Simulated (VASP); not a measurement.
Wanted: the native input for a VASP 6.6.1 run.

- Task: single point
- Functional: PBEsol
- Potentials or basis: VASP PAW PBE potentials, release 64 (Pd, Rh_pv)
- Cutoff: 520 eV
- k mesh: 12 × 12 × 12
- Occupations: fermi-dirac, width 0.1 eV
- Spin: no spin polarisation
- Dipole correction: no
- Further INCAR settings: ALGO = Normal; EDIFF = 1e-07; NBANDS = 20

The structure of PdRh lies in POSCAR:

```
PdRh
1.0
    1.3216795989      0.7630720778      4.3077222373
   -1.3216795989      0.7630720778      4.3077222373
    0.0000000000     -1.5261441459      4.3077222373
Pd Rh
1 1
Direct
    0.0000000000      0.0000000000      0.0000000000
    0.5000000000      0.5000000000      0.5000000000
```

The input as run:

INCAR

```
SYSTEM = PdRh
PREC     = Accurate       ! precision mode
ENCUT    = 520            ! plane-wave cutoff, eV
EDIFF    = 1E-7           ! SCF threshold, eV
ISMEAR   = -1             ! smearing method
SIGMA    = 0.1            ! smearing width, eV
LREAL    = .FALSE.        ! projectors in reciprocal space
LASPH    = .TRUE.         ! aspherical terms in the spheres
NELM     = 60             ! most SCF steps
ALGO     = Normal         ! electronic algorithm
ISIF     = 2              ! what is computed and relaxed
LWAVE    = .FALSE.        ! write WAVECAR
LCHARG   = .FALSE.        ! write CHGCAR
GGA      = PS             ! functional
NBANDS   = 20             ! bands
```

KPOINTS

```
Automatic mesh
0
G
  12 12 12
  0 0 0
```

Potentials or basis: VASP PAW PBE potentials, release 64 (Pd, Rh_pv).

Command:

```console
$ cat potpaw_PBE.64/Pd/POTCAR potpaw_PBE.64/Rh_pv/POTCAR > POTCAR
$ mpirun -np 1 vasp_std > vasp.out
```

It gave:

```yaml
Pressure: 21.7 GPa
```

Caveat: the PAW data sets were made with another functional, which shifts forces and pressure a little.

Run time: 71 s on 1 thread of Intel(R) Xeon(R) 6975P-C (Granite Rapids), with other jobs on the host, peak memory 0.28 GiB.
